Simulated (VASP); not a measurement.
## TaTeS: energy above the fitted minimum against volume, fitted and tested on a withheld row

System: TaTeS, 1 Ta, 1 Te and 1 S in the cell, space group P3m1. It takes the structure of a Materials Project entry for TaSeS (space group 156 there), with some of its atoms replaced by other elements, volume scaled by an estimate. From the study “TaTeS: structure and properties in VASP”.

Method: Birch-Murnaghan fit, BLYP; plane waves and PAW; invented cell (VASP 6.6.1). Spin-orbit coupling is left out, and with elements this heavy it would split and shift bands near the Fermi level. The k-sampling is coarse for a metal, so the Fermi level, pressures and the shape of the cell carry errors. With an odd electron count and no spin the cell is a metal by construction. The bonds form layers, and without a dispersion term the spacing between them, and what depends on it, is unreliable. All values are for a static lattice at zero temperature.

Computed values, one withheld:

```
volume (Å³/atom)  energy above the fitted minimum (eV/atom)
          31.696                                          ?
          32.371                                    0.01184
          33.045                                    0.00291
           33.72                                    0.00000
          34.394                                    0.00248
          35.068                                    0.00981
          35.743                                    0.02147
```

**Question.** Choose a law, fit it, and give the withheld energy above the fitted minimum (volume = 31.696 Å³/atom).

**Law.** Energy against volume follows the Birch–Murnaghan form, which is a polynomial in the Eulerian strain: third order, a cubic in t = (V/33.72)^(−2/3) − 1. In symbols, E = c0 + c1 t + c2 t² + c3 t³, with energy above the fitted minimum in eV/atom.

**Fit.** Least squares on 6 rows gives c0 = -2.1048e-6, c1 = 0.0081313, c2 = 15.1543 and c3 = 3.8311.

```
volume (Å³/atom)          t  computed        fit  computed − fit
          32.371   0.027593   0.01184   0.011840        0.000000
          33.045   0.013572   0.00291   0.002909        0.000001
           33.72          0   0.00000  -0.000002        0.000002
          34.394  -0.013107   0.00248   0.002486       -0.000006
          35.068  -0.025793   0.00981   0.009805        0.000005
          35.743  -0.038098   0.02147   0.021472       -0.000002
```

The slope vanishes at t = -2.68e-4, so the minimum lies at V = 33.72 × (1 + t)^(−3/2) = 33.73 Å³/atom. There B = V d²E/dV² = (4/9)(1 + t)² (d²E/dt²) / V = 63.9 GPa.

**Prediction.** At volume = 31.696 Å³/atom, t = 0.04213, so the law predicts 0.027525 eV/atom. The computed value is 0.02746 eV/atom, 0.000065 below the prediction. The row lies beyond the fitted rows, so this is an extrapolation. The miss is 18 times the rms residual of the fit, 0.000004.

Measured cost of this study's runs, whether or not they are used above (VASP, BLYP, TaTeS, 3 atoms, cutoff 400 eV), all on 1 MPI rank of Intel Xeon 6975P-C (Granite Rapids), shared host:

| run | k-mesh | runs | wall time |
| --- | --- | --- | --- |
| cell relaxation | 8×8×4 | 1 | 6.7 min |
| SCF | 8×8×3 | 8 | 19 to 24 s each |
| SCF and bands | 8×8×3 | 1 | 80 s |
| SCF and DOS | 12×12×5 | 1 | 68 s |

[Lines on the potential files, build, host, timing and source positions are cut from VASP's logs without a mark.]

[Logs are printed without paths, hosts, clocks, repeated set-up lines and the standing remarks that a program may print on its own settings, such as how far it seeks lower states.]

[Hosts, paths, dates, database ids (printed as entryN), source tags and the programs' standing remarks are cut or masked in the printed files.]

[A measured line is paired with the nearest computed mode of its activity, which favours agreement.]

[In band tables of VASP the shares of atoms and orbitals are scaled to a sum of 1 inside the atoms' spheres.]
